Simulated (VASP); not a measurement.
# KCaCl3 (P4mm) in VASP: notebook

The runs below take KCaCl3 through single point, with PBEsol.

All numbers are computed with VASP 6.6.1; they aren't measurements. Logs are shortened: lines on timing, memory, paths and dates and some standing lists are left out, and cuts for length are marked.

## (1) The cell of the first run

The structure is tetragonal, space group P4mm (No. 99). The conventional cell has a = 5.306 Å, b = 5.306 Å, c = 5.306 Å, α = 90.00°, β = 90.00°, γ = 90.00°. Within 4.9 Å of K (site symmetry 4mm) lie 12 Cl at 3.75 to 3.76 Å and 8 Ca at 4.59 Å. Within 3.2 Å of Ca (site symmetry 4mm) lie 6 Cl at 2.45 to 2.85 Å. Within 3.2 Å of Cl (site symmetry 4mm) lie 2 Ca at 2.45 to 2.85 Å. Cl (site symmetry 2mm) has 2 Ca at 2.65 Å and 8 Cl at 3.61 to 3.90 Å and 4 K at 3.75 Å within 3.9 Å.

## (2) Single point, PBEsol (atom 3 (Cl) moved -0.200 Å along Cartesian [1 0 0])

INCAR

```
SYSTEM = KCaCl3
PREC = Accurate
ENCUT = 520
EDIFF = 1E-6
ISMEAR = 0
SIGMA = 0.05
LREAL = .False.
LASPH = .True.
NELM = 60
ALGO = Normal
ISIF = 2
LWAVE = .False.
LCHARG = .False.
GGA = PS
NBANDS = 28
```

KPOINTS

```
regular mesh
0
Gamma
  4 4 4
  0 0 0
```

POSCAR

```
KCaCl3
1.0
    5.3057653136      0.0000000000      0.0000000000
    0.0000000000      5.3057653136      0.0000000000
    0.0000000000      0.0000000000      5.3057653136
K Ca Cl
1 1 3
Direct
    0.0000000000      0.0000000000      0.0000000000
    0.5000000000      0.5000000000      0.5000000000
   -0.0376948448      0.5000000000      0.5000000000
    0.5000000000      0.0000000000      0.5000000000
    0.5000000000      0.5000000000      0.0000000000
```

Potentials or basis: VASP PAW PBE potentials, release 64 (K_sv, Ca_sv, Cl).

Started as:

```console
$ cat potpaw_PBE.64/K_sv/POTCAR potpaw_PBE.64/Ca_sv/POTCAR potpaw_PBE.64/Cl/POTCAR > POTCAR
$ mpirun -np 1 vasp_std > vasp.out
```

OUTCAR:

```text
SYSTEM = KCaCl3
   PREC = Accurate
   ENCUT = 520
   EDIFF = 1E-6
   ISMEAR = 0
   LREAL = .False.
   LASPH = .True.
   NELM = 60
   ISIF = 2
   GGA = PS

 ion  position               nearest neighbor table
   1  0.000  0.000  0.000-
   2  0.500  0.500  0.500-   3 2.45   4 2.65   5 2.65   5 2.65   4 2.65   3 2.85
   3  0.962  0.500  0.500-   2 2.45   2 2.85
   4  0.500  0.000  0.500-   2 2.65   2 2.65
   5  0.500  0.500  0.000-   2 2.65   2 2.65

  LATTYP: Found a simple cubic cell.
 ALAT       =     5.3057653136

  Lattice vectors:

 A1 = (   5.3057653136,   0.0000000000,   0.0000000000)
 A2 = (   0.0000000000,   5.3057653136,   0.0000000000)
 A3 = (   0.0000000000,   0.0000000000,   5.3057653136)

Analysis of symmetry for initial positions (statically):
=====================================================================
 Subroutine PRICEL returns:
 Original cell was already a primitive cell.

 Routine SETGRP: Setting up the symmetry group for a
 simple cubic supercell.

 Subroutine GETGRP returns: Found  8 space group operations
 (whereof  8 operations were pure point group operations)
 out of a pool of 48 trial point group operations.

The static configuration has the point symmetry C_4v.

Analysis of symmetry for dynamics (positions and initial velocities):
=====================================================================
 Subroutine PRICEL returns:
 Original cell was already a primitive cell.

 Routine SETGRP: Setting up the symmetry group for a
 simple cubic supercell.

 Subroutine GETGRP returns: Found  8 space group operations
 (whereof  8 operations were pure point group operations)
 out of a pool of 48 trial point group operations.

The dynamic configuration has the point symmetry C_4v.

 Subroutine INISYM returns: Found  8 space group operations
 (whereof  8 operations are pure point group operations),
 and found     1 'primitive' translations

----------------------------------------------------------------------------------------

                                     Primitive cell

  volume of cell :     149.3634

  direct lattice vectors                    reciprocal lattice vectors
     5.305765314  0.000000000  0.000000000     0.188474224  0.000000000  0.000000000
     0.000000000  5.305765314  0.000000000     0.000000000  0.188474224  0.000000000
     0.000000000  0.000000000  5.305765314     0.000000000  0.000000000  0.188474224

  length of vectors
     5.305765314  5.305765314  5.305765314     0.188474224  0.188474224  0.188474224

  position of ions in fractional coordinates (direct lattice)
     0.000000000  0.000000000  0.000000000
     0.500000000  0.500000000  0.500000000
     0.962305155  0.500000000  0.500000000
     0.500000000  0.000000000  0.500000000
     0.500000000  0.500000000  0.000000000

  ion indices of the primitive-cell ions
   primitive index   ion index
                 1           1
                 2           2
                 3           3
                 4           4
                 5           5

----------------------------------------------------------------------------------------

 KPOINTS: regular mesh

Automatic generation of k-mesh.
 Grid dimensions read from file:
 generate k-points for:    4    4    4

 Generating k-lattice:

  Cartesian coordinates                     Fractional coordinates (reciprocal lattice)
     0.047118556  0.000000000  0.000000000     0.250000000  0.000000000  0.000000000
     0.000000000  0.047118556  0.000000000     0.000000000  0.250000000  0.000000000
     0.000000000  0.000000000  0.047118556     0.000000000  0.000000000  0.250000000

  Length of vectors
     0.047118556  0.047118556  0.047118556

  Shift w.r.t. Gamma in fractional coordinates (k-lattice)
     0.000000000  0.000000000  0.000000000

 Subroutine IBZKPT returns following result:
 ===========================================

 Found     18 irreducible k-points:

 Following reciprocal coordinates:
            Coordinates               Weight
  0.000000  0.000000  0.000000      1.000000
  0.250000  0.000000  0.000000      2.000000
  0.000000  0.250000  0.000000      4.000000
  0.500000  0.000000  0.000000      1.000000
  0.000000  0.500000  0.000000      2.000000
  0.250000  0.250000  0.000000      8.000000
[... 10 lines left out ...]
  0.250000  0.500000  0.500000      2.000000
  0.500000  0.500000  0.500000      1.000000
   k-points           NKPTS =     18   k-points in BZ     NKDIM =     18   number of bands    NBANDS=     28
   number of dos      NEDOS =    301   number of ions     NIONS =      5
   total plane-waves  NPLWV =  64000
   dimension x,y,z NGX =    40 NGY =   40 NGZ =   40
   dimension x,y,z NGXF=    80 NGYF=   80 NGZF=   80
   ions per type =               1   1   3
   NGX,Y,Z   is equivalent  to a cutoff of  12.53, 12.53, 12.53 a.u.
   NGXF,Y,Z  is equivalent  to a cutoff of  25.07, 25.07, 25.07 a.u.
 SYSTEM =  KCaCl3
   PREC   = accura    normal or accurate (medium, high low for compatibility)
   ISTART =      0    job   : 0-new  1-cont  2-samecut
   ICHARG =      2    charge: 1-file 2-atom 10-const
   ISPIN  =      1    spin polarized calculation?
   LNONCOLLINEAR =      F non collinear calculations
   LSORBIT =      F    spin-orbit coupling
   LASPH  =      T    aspherical Exc in radial PAW
   ENCUT  =  520.0 eV  38.22 Ry    6.18 a.u.   9.87  9.87  9.87*2*pi/ulx,y,z
   NELM   =     60;   NELMIN=  2; NELMDL= -5     # of ELM steps
   EDIFF  = 0.1E-05   stopping-criterion for ELM
   LREAL  =      F    real-space projection
   EDIFFG = 0.1E-04   stopping-criterion for IOM
   NSW    =      0    number of steps for IOM
   IBRION =     -1    ionic relax: 0-MD 1-quasi-New 2-CG
   NFREE  =      0    steps in history (QN), initial steepest desc. (CG)
   ISIF   =      2    stress and relaxation
   ISYM   =      2    0-nonsym 1-usesym 2-fastsym
   POTIM  = 0.5000    time-step for ionic-motion
   TEBEG  =    0.0;   TEEND  =   0.0 temperature during run
   PSTRESS=    0.0 pullay stress
   NELECT =      40.0000    total number of electrons
   NUPDOWN=      -1.0000    fix difference up-down
   EMIN   =  10.00;   EMAX   =-10.00  energy-range for DOS
   EFERMI =   0.00;   METHOD = LEGACY
   ISMEAR =     0;   SIGMA  =   0.05  broadening in eV -4-tet -1-fermi 0-gaus
   EFERMI_NEDOS =   21; number of points for ismear=-14 and -15
   IALGO  =     38    algorithm
   IMIX   =      4    mixing-type and parameters
     AMIX     =   0.40;   BMIX     =  1.00
     AMIX_MAG =   1.60;   BMIX_MAG =  1.00
  volume/ion in A,a.u.               =      29.87       201.59
  Fermi-wavevector in a.u.,A,eV,Ry     =   1.055229  1.994094 15.150205  1.113509
  Thomas-Fermi vector in A             =   2.190419
   LORBIT       =      0    0 simple, 1 ext, 2 COOP (PROOUT), +10 PAW based schemes
   GGA     = PS    functional components
   LHFCALC =     F    Hartree Fock is set to
   AEXX    =    0.0000 exact exchange contribution
   IVDW    =     0    specifies the selected vdW correction
   LEPSILON=     F    determine dielectric tensor
   LRPA    =     F    only Hartree local field effects (RPA)
 non-spin polarized calculation
 Gauss-broadening in eV      SIGMA  =   0.05
  energy-cutoff  :      520.00
  volume of cell :      149.36
 maximum number of plane-waves:      4068
 NGX is ok and might be reduce to    40
   NGX = 19   NGY = 19   NGZ = 19

 number of electron      39.9999980 magnetization

 Free energy of the ion-electron system (eV)
  ---------------------------------------------------
  ext. energy  EPLUGINS =         0.00000000
  ---------------------------------------------------
  free energy    TOTEN  =       -20.08570202 eV

  energy without entropy =      -20.08570202  energy(sigma->0) =      -20.08570202

 E-fermi :  -0.6466     XC(G=0):  -7.9132

 val. band max:       -0.9192532435   @ k =   0.5000   0.5000   0.5000
 cond. band min:       3.8044200955   @ k =   0.0000   0.0000   0.0000
 fundamental gap:      4.7236733390
 Fermi energy:        -0.6465666324

 k-point     1 :       0.0000    0.0000    0.0000
  band No.  band energies     occupation
      1     -38.5569      2.00000
      2     -29.0682      2.00000
      3     -19.7891      2.00000
      4     -19.7303      2.00000
      5     -19.7303      2.00000
      6     -13.8754      2.00000
[... 20 lines left out ...]
     27       6.2886      0.00000
     28       6.3062      0.00000

 k-point     2 :       0.2500    0.0000    0.0000
  band No.  band energies     occupation
      1     -38.5567      2.00000
      2     -29.0681      2.00000
      3     -19.8152      2.00000
      4     -19.7300      2.00000
      5     -19.7300      2.00000
      6     -13.8150      2.00000
[... 20 lines left out ...]
     27       6.5861      0.00000
     28       6.6687      0.00000

 k-point     3 :       0.0000    0.2500    0.0000
  band No.  band energies     occupation
      1     -38.5567      2.00000
      2     -29.0681      2.00000
      3     -19.7888      2.00000
      4     -19.7569      2.00000
      5     -19.7300      2.00000
      6     -13.8160      2.00000
[... 20 lines left out ...]
     27       6.5943      0.00000
     28       6.6805      0.00000

 k-point     4 :       0.5000    0.0000    0.0000
  band No.  band energies     occupation
      1     -38.5565      2.00000
      2     -29.0680      2.00000
      3     -19.8408      2.00000
      4     -19.7297      2.00000
      5     -19.7297      2.00000
      6     -13.7706      2.00000
[... 392 lines left out ...]
     27       7.0917      0.00000
     28       7.7165      0.00000

 k-point    17 :       0.2500    0.5000    0.5000
  band No.  band energies     occupation
      1     -38.5561      2.00000
      2     -29.0677      2.00000
      3     -19.8139      2.00000
      4     -19.7821      2.00000
      5     -19.7821      2.00000
      6     -13.5056      2.00000
[... 20 lines left out ...]
     27       7.1242      0.00000
     28       7.7446      0.00000

 k-point    18 :       0.5000    0.5000    0.5000
  band No.  band energies     occupation
      1     -38.5559      2.00000
      2     -29.0676      2.00000
      3     -19.8394      2.00000
      4     -19.7817      2.00000
      5     -19.7817      2.00000
      6     -13.3975      2.00000
[... 20 lines left out ...]
     27       6.8411      0.00000
     28       8.9547      0.00000

------------------------ aborting loop because EDIFF is reached ----------------------------------------

  FORCE on cell =-STRESS in cart. coord.  units (eV):
  Direction    XX          YY          ZZ          XY          YZ          ZX
  --------------------------------------------------------------------------------------
  -------------------------------------------------------------------------------------
  Total        1.4412755      0.1534858      0.1534858      0.0000000      0.0000000      0.0000000
  in kB       15.4601418      1.6463977      1.6463977      0.0000000      0.0000000      0.0000000
  external PRESSURE =       6.2509790 kB  Pullay stress =       0.0000000 kB

 VOLUME and BASIS-vectors are now :
 -----------------------------------------------------------------------------
  energy-cutoff  :      520.00
  volume of cell :      149.36
      direct lattice vectors                 reciprocal lattice vectors
     5.305765314  0.000000000  0.000000000     0.188474224  0.000000000  0.000000000
     0.000000000  5.305765314  0.000000000     0.000000000  0.188474224  0.000000000
     0.000000000  0.000000000  5.305765314     0.000000000  0.000000000  0.188474224

 POSITION                                       TOTAL-FORCE (eV/Angst)
 -----------------------------------------------------------------------------------
      0.00000      0.00000      0.00000        -0.030862      0.000000     -0.000000
      2.65288      2.65288      2.65288        -1.190297      0.000000     -0.000000
      5.10577      2.65288      2.65288         1.514578     -0.000000      0.000000
      2.65288      0.00000      2.65288        -0.146710      0.000000     -0.000000
      2.65288      2.65288      0.00000        -0.146710      0.000000     -0.000000
 -----------------------------------------------------------------------------------
    total drift:                                0.000114      0.000000     -0.000000

  FREE ENERGIE OF THE ION-ELECTRON SYSTEM (eV)
  ---------------------------------------------------
  free  energy   TOTEN  =       -20.0857020237 eV

  energy  without entropy=      -20.0857020237  energy(sigma->0) =      -20.08570202
```

Wall time 89 s (1 thread of Intel Xeon Platinum 8259CL at 2.50GHz (Skylake/Cascade Lake), shared host); peak memory 0.27 GiB.

What came out:

* Free energy: -20.0857 eV
* Pressure: 0.6 GPa
* Largest force: 1.515 eV/Å
* Band gap on the k mesh: 4.72 eV (least direct gap 5.01 eV)

Forces on the atoms (eV/Å):
```
K   -0.031  0.000  0.000
Ca  -1.190  0.000  0.000
Cl   1.515  0.000  0.000
Cl  -0.147  0.000  0.000
Cl  -0.147  0.000  0.000
```

Levels at points of the mesh, in eV from the valence-band top:
```tsv
k point	band 18	band 19	band 20	band 21	band 22	band 23
(0.00, 0.00, 0.00)	-0.31	-0.29	-0.29	4.72	5.58	5.60
(0.50, 0.00, 0.00)	-0.72	-0.38	-0.38	5.76	6.60	6.66
(0.00, 0.50, 0.00)	-0.66	-0.41	-0.41	5.78	6.44	6.64
(0.50, 0.50, 0.00)	-0.90	-0.90	-0.02	6.87	6.89	7.28
(0.00, 0.50, 0.50)	-0.75	-0.75	-0.01	6.81	6.81	7.16
(0.50, 0.50, 0.50)	-0.01	-0.01	0.00	6.30	7.29	7.35
```

Caveat: the cell differs from its parent crystal (atom 3 (Cl) moved -0.200 Å along Cartesian [1 0 0]); the PAW data sets were made with another functional, which shifts forces and pressure a little.

## (3) Single point, PBEsol (atom 3 (Cl) moved +0.150 Å along Cartesian [1 0 0])

INCAR

```
SYSTEM = KCaCl3
  PREC = Accurate
  ENCUT = 520
  EDIFF = 1E-6
  ISMEAR = 0
  SIGMA = 0.05
  LREAL = .False.
  LASPH = .True.
  NELM = 100
  ALGO = Normal
  ISIF = 2
  LWAVE = .False.
  LCHARG = .False.
  GGA = PS
  NBANDS = 28
```

KPOINTS is that of step 2.

POSCAR: that of step 2 with these lines changed.

```diff
@@ -10,3 +10,3 @@
     0.5000000000      0.5000000000      0.5000000000
-   -0.0376948448      0.5000000000      0.5000000000
+    0.0282711336      0.5000000000      0.5000000000
     0.5000000000      0.0000000000      0.5000000000
```

Potentials or basis: VASP PAW PBE potentials, release 64 (K_sv, Ca_sv, Cl).

Started as:

```console
$ cat potpaw_PBE.64/K_sv/POTCAR potpaw_PBE.64/Ca_sv/POTCAR potpaw_PBE.64/Cl/POTCAR > POTCAR
$ mpirun -np 1 vasp_std > vasp.out
```

It took 69 s on 1 thread of Intel Xeon Platinum 8259CL at 2.50GHz (Skylake/Cascade Lake), shared host; peak memory 0.27 GiB.

It converged, with:

```
Free energy            : -20.1505 eV
Pressure               : 0.4 GPa
Largest force          : 1.085 eV/Å
Band gap on the k mesh : 4.73 eV (least direct gap 5.02 eV)
```

Forces in eV/Å, atoms in the order of the input:
```
K    0.023  0.000  0.000
Ca   0.841  0.000  0.000
Cl  -1.085  0.000  0.000
Cl   0.110  0.000  0.000
Cl   0.110  0.000  0.000
```

Stress tensor (GPa, compression positive):
```
0.89 0.00 0.00
0.00 0.12 0.00
0.00 0.00 0.12
```

Levels at points of the mesh, in eV from the valence-band top:
| k point | band 16 | band 17 | band 18 | band 19 | band 20 | band 21 | band 22 | band 23 | band 24 | band 25 |
| --- | --- | --- | --- | --- | --- | --- | --- | --- | --- | --- |
| (0.00, 0.00, 0.00) | -0.58 | -0.57 | -0.30 | -0.28 | -0.28 | 4.73 | 5.57 | 5.59 | 5.59 | 6.98 |
| (0.50, 0.00, 0.00) | -0.94 | -0.94 | -0.72 | -0.39 | -0.39 | 5.75 | 6.61 | 6.67 | 6.80 | 6.80 |
| (0.00, 0.50, 0.00) | -0.94 | -0.93 | -0.68 | -0.40 | -0.40 | 5.76 | 6.50 | 6.65 | 6.79 | 6.89 |
| (0.50, 0.50, 0.00) | -0.95 | -0.93 | -0.90 | -0.90 | -0.02 | 6.86 | 6.87 | 7.27 | 7.34 | 7.81 |
| (0.00, 0.50, 0.50) | -1.09 | -1.09 | -0.78 | -0.78 | -0.01 | 6.83 | 6.83 | 7.21 | 7.35 | 7.88 |
| (0.50, 0.50, 0.50) | -1.47 | -1.46 | -0.01 | -0.01 | 0.00 | 6.30 | 7.32 | 7.35 | 7.35 | 7.74 |

Caveat: the cell differs from its parent crystal (atom 3 (Cl) moved +0.150 Å along Cartesian [1 0 0]); the PAW data sets were made with another functional, which shifts forces and pressure a little.
